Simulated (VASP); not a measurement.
# Si15C15O (a cell with a defect) in VASP: further runs, part 2 of 2

VASP 6.6.1.

## (3) Single point, LDA

The input, INCAR:

```
SYSTEM = Si15C15O
PREC = Accurate ; ENCUT = 520
EDIFF = 1E-6 ; ISMEAR = -1
SIGMA = 0.01 ; LREAL = Auto
LASPH = .True. ; NELM = 120
ALGO = Normal ; ISIF = 2
LWAVE = .False. ; LCHARG = .True.
LELF = .True. ; LVHAR = .True.
NBANDS = 84 ; NELECT = 128.0
GGA_COMPAT = .False.
```

The input, KPOINTS:

```
Automatic mesh
0
Gamma
  1 1 1
  0.25 0.25 0.25
```

The input, POSCAR:

```
Si15C15O
1.0
   -4.3797049987      4.3797049987     -4.3797049987
    4.3797049987      4.3797049987      4.3797049987
    4.3797049987     -4.3797049987     -4.3797049987
Si O C
15 1 15
Direct
   -0.0026322548     -0.0030963724      0.7427869301
    0.0089885830      0.2504635581      0.5019034345
    0.0090154171      0.5004750065      0.2518785776
   -0.0026367589      0.7413823144     -0.0016736478
    0.2509067086      0.0085498313      0.5018908127
    0.2509064973      0.5004633211      0.0099631220
    0.2494474566      0.7489485802      0.7503536263
    0.5008908788      0.0085533800      0.2518688152
    0.5009266570      0.2504655522      0.0099527234
    0.4917045823      0.4912597947      0.7456908098
    0.4917053860      0.7442726488      0.4926595014
    0.7417602095     -0.0030876558     -0.0016799819
    0.7493824897      0.2490077245      0.7503445070
    0.7447095597      0.4912609364      0.4926721619
    0.7493831443      0.7489494376      0.2504093451
   -0.0418986350     -0.0423892748     -0.0409607874
   -0.0028547316      0.2473262415      0.7548086085
    0.0045230767      0.5025012701      0.5039162454
   -0.0028422115      0.7534096877      0.2487532561
    0.2478011714     -0.0032804542      0.7548140454
    0.2499316978      0.2494901780      0.5233040426
    0.2499445244      0.5218572269      0.2509016223
    0.2477871148      0.7533979951     -0.0018866104
    0.5029465216      0.0040837621      0.5039153176
    0.5222901476      0.2494904628      0.2508825874
    0.5029547423      0.5024965974      0.0054952890
    0.5002919200      0.7496881554      0.7511089521
    0.7538482505     -0.0032714990      0.2487578172
    0.7538445576      0.2473425698     -0.0018848634
    0.7501407277      0.4998514275      0.7511147979
    0.7501448796      0.7497043619      0.5012559319
```

Potentials or basis: VASP PAW LDA potentials, release 64 (Si, O, C).

Command:

```
> cat potpaw_LDA.64/Si/POTCAR potpaw_LDA.64/O/POTCAR potpaw_LDA.64/C/POTCAR > POTCAR
> mpirun -np 1 vasp_std > vasp.out
```

It took 79 s on 1 thread of Intel Xeon 8481C, shared host; peak memory 0.32 GiB.

It converged, with:

```
Free energy   : -234.5528 eV
Largest force : 0.247 eV/Å
```

Forces in eV/Å, atoms in the order of the input:
```
Si   0.036 -0.064 -0.034
Si  -0.025  0.027 -0.012
Si  -0.022  0.014 -0.020
Si   0.035  0.036  0.065
Si   0.013  0.026  0.026
Si   0.015 -0.023 -0.023
Si   0.007 -0.008  0.008
Si   0.023  0.017  0.025
Si   0.027 -0.025 -0.015
Si  -0.018  0.001  0.018
Si  -0.017 -0.017 -0.002
Si  -0.067  0.040 -0.038
Si  -0.008 -0.008 -0.010
Si   0.000 -0.016  0.020
Si  -0.008  0.010  0.007
O   -0.142 -0.140  0.146
C   -0.004 -0.008  0.003
C    0.005 -0.001  0.006
C   -0.010 -0.005  0.002
C   -0.004 -0.007  0.005
C    0.130 -0.138 -0.130
C    0.131  0.132  0.139
C   -0.008 -0.010  0.002
C   -0.006 -0.002 -0.001
C   -0.139  0.135 -0.133
C   -0.001  0.010  0.004
C    0.033  0.005 -0.020
C   -0.003 -0.004  0.009
C   -0.003 -0.004  0.009
C    0.016  0.006 -0.037
C    0.015  0.021 -0.021
```

Levels at points of the mesh, in eV from the Fermi level:
```tsv
k point	band 60	band 61	band 62	band 63	band 64	band 65	band 66	band 67	band 68	band 69
(0.25, 0.25, 0.25)	-2.26	-2.24	-1.69	-0.32	-0.32	0.88	1.75	1.76	1.92	1.92
```

Caveat: the k points lie up to 1.01 Å⁻¹ apart, too coarse for converged energies, forces and pressures; the cell carries a net charge on a neutralising background, which shifts energy and pressure; the cell is charged against a uniform background, so pressure and absolute levels hang on convention.

## (4) Single point, PBE

The input, INCAR:

```
SYSTEM = Si15C15O
PREC = Accurate
ENCUT = 520
EDIFF = 1E-6
ISMEAR = -1
SIGMA = 0.01
LREAL = Auto
LASPH = .True.
NELM = 120
ALGO = Normal
ISIF = 2
LWAVE = .False.
LCHARG = .False.
GGA = PE
NBANDS = 84
NELECT = 128.0
GGA_COMPAT = .False.
```

The input, KPOINTS:

```
Automatic mesh
0
Gamma
  1 1 1
  0 0 0
```

POSCAR is that of step 3.

Potentials or basis: VASP PAW PBE potentials, release 64 (Si, O, C).

Command:

```
> cat potpaw_PBE.64/Si/POTCAR potpaw_PBE.64/O/POTCAR potpaw_PBE.64/C/POTCAR > POTCAR
> mpirun -np 1 vasp_gam > vasp.out
```

OUTCAR:

```text
SYSTEM = Si15C15O
   PREC = Accurate
   ENCUT = 520
   EDIFF = 1E-6
   ISMEAR = -1
   LREAL = Auto
   LASPH = .True.
   NELM = 120
   ISIF = 2
   GGA = PE
   NELECT = 128.0

 ion  position               nearest neighbor table
   1  0.997  0.997  0.743-  16 1.86  31 1.86  20 1.87  17 1.87  15 3.05   5 3.06   2 3.06   7 3.10
                            13 3.10   9 3.12   6 3.12  14 3.13  11 3.13
   2  0.009  0.250  0.502-  21 1.78  18 1.92  28 1.93  17 1.96  10 2.99   5 3.00   1 3.06   7 3.09
                             3 3.10  15 3.11  12 3.12  14 3.13  13 3.15   6 3.15   8 3.15
   3  0.009  0.500  0.252-  22 1.78  18 1.92  29 1.93  19 1.96  11 2.99   6 3.00   4 3.06   7 3.09
[... 353 lines left out ...]
  external PRESSURE =     118.4964205 kB  Pullay stress =       0.0000000 kB

 VOLUME and BASIS-vectors are now :
 -----------------------------------------------------------------------------
  energy-cutoff  :      520.00
  volume of cell :      336.04
      direct lattice vectors                 reciprocal lattice vectors
    -4.379704999  4.379704999 -4.379704999     0.000000000  0.114162940 -0.114162940
     4.379704999  4.379704999  4.379704999     0.114162940  0.114162940  0.000000000
     4.379704999 -4.379704999 -4.379704999     0.114162940  0.000000000 -0.114162940

 POSITION                                       TOTAL-FORCE (eV/Angst)
 -----------------------------------------------------------------------------------
      3.25115      5.48113     -3.25522        -0.332973      0.243656      0.335330
      3.25578     -1.06187     -1.14060         0.110486     -0.497808      0.129933
      3.25560      1.12826      1.04929         0.110747     -0.121789      0.502146
      3.25125      3.24282     -5.49350        -0.333721     -0.333135     -0.242910
      1.13668     -1.06179     -3.25959        -0.127940     -0.498929     -0.109928
      1.13662      3.24714      1.04935        -0.121602      0.110289      0.498826
[... 23 lines left out ...]
      2.19347      2.18494     -4.38585        -0.007051     -0.017088      0.276818
      2.19342      4.37354     -2.19728        -0.007403     -0.292743      0.001942
 -----------------------------------------------------------------------------------
    total drift:                               -0.019172     -0.052450      0.004434

  FREE ENERGIE OF THE ION-ELECTRON SYSTEM (eV)
  ---------------------------------------------------
  free  energy   TOTEN  =      -208.4928653787 eV

  energy  without entropy=     -208.4621090100  energy(sigma->0) =     -208.47748719
```

It took 54 s on 1 thread of Intel Xeon 8481C, shared host; peak memory 0.4 GiB.

Results:

* Free energy: -208.4929 eV
* Largest force: 0.677 eV/Å

Forces on the atoms (eV/Å):
```
Si  -0.333  0.244  0.335
Si   0.110 -0.498  0.130
Si   0.111 -0.122  0.502
Si  -0.334 -0.333 -0.243
Si  -0.128 -0.499 -0.110
Si  -0.122  0.110  0.499
Si   0.186  0.289 -0.289
Si  -0.501 -0.120 -0.110
Si  -0.497  0.109  0.124
Si   0.031  0.675 -0.031
Si   0.029  0.030 -0.671
Si   0.241 -0.329  0.331
Si   0.289  0.288 -0.189
Si   0.671  0.032 -0.029
Si   0.289  0.190 -0.289
O    0.074  0.071 -0.069
C   -0.164  0.180 -0.284
C   -0.460 -0.128  0.134
C   -0.171  0.282 -0.185
C    0.282  0.181  0.166
C    0.039  0.227 -0.040
C    0.041  0.041 -0.224
C    0.278 -0.170 -0.185
C   -0.134 -0.129  0.464
C    0.224  0.044 -0.042
C   -0.129 -0.454  0.132
C   -0.281 -0.018  0.003
C    0.185  0.281  0.169
C    0.185 -0.163 -0.277
C   -0.007 -0.017  0.277
C   -0.007 -0.293  0.002
```

Caveat: the k points lie up to 1.01 Å⁻¹ apart, too coarse for converged energies, forces and pressures; the cell carries a net charge on a neutralising background, which shifts energy and pressure; the cell is charged against a uniform background, so pressure and absolute levels hang on convention.
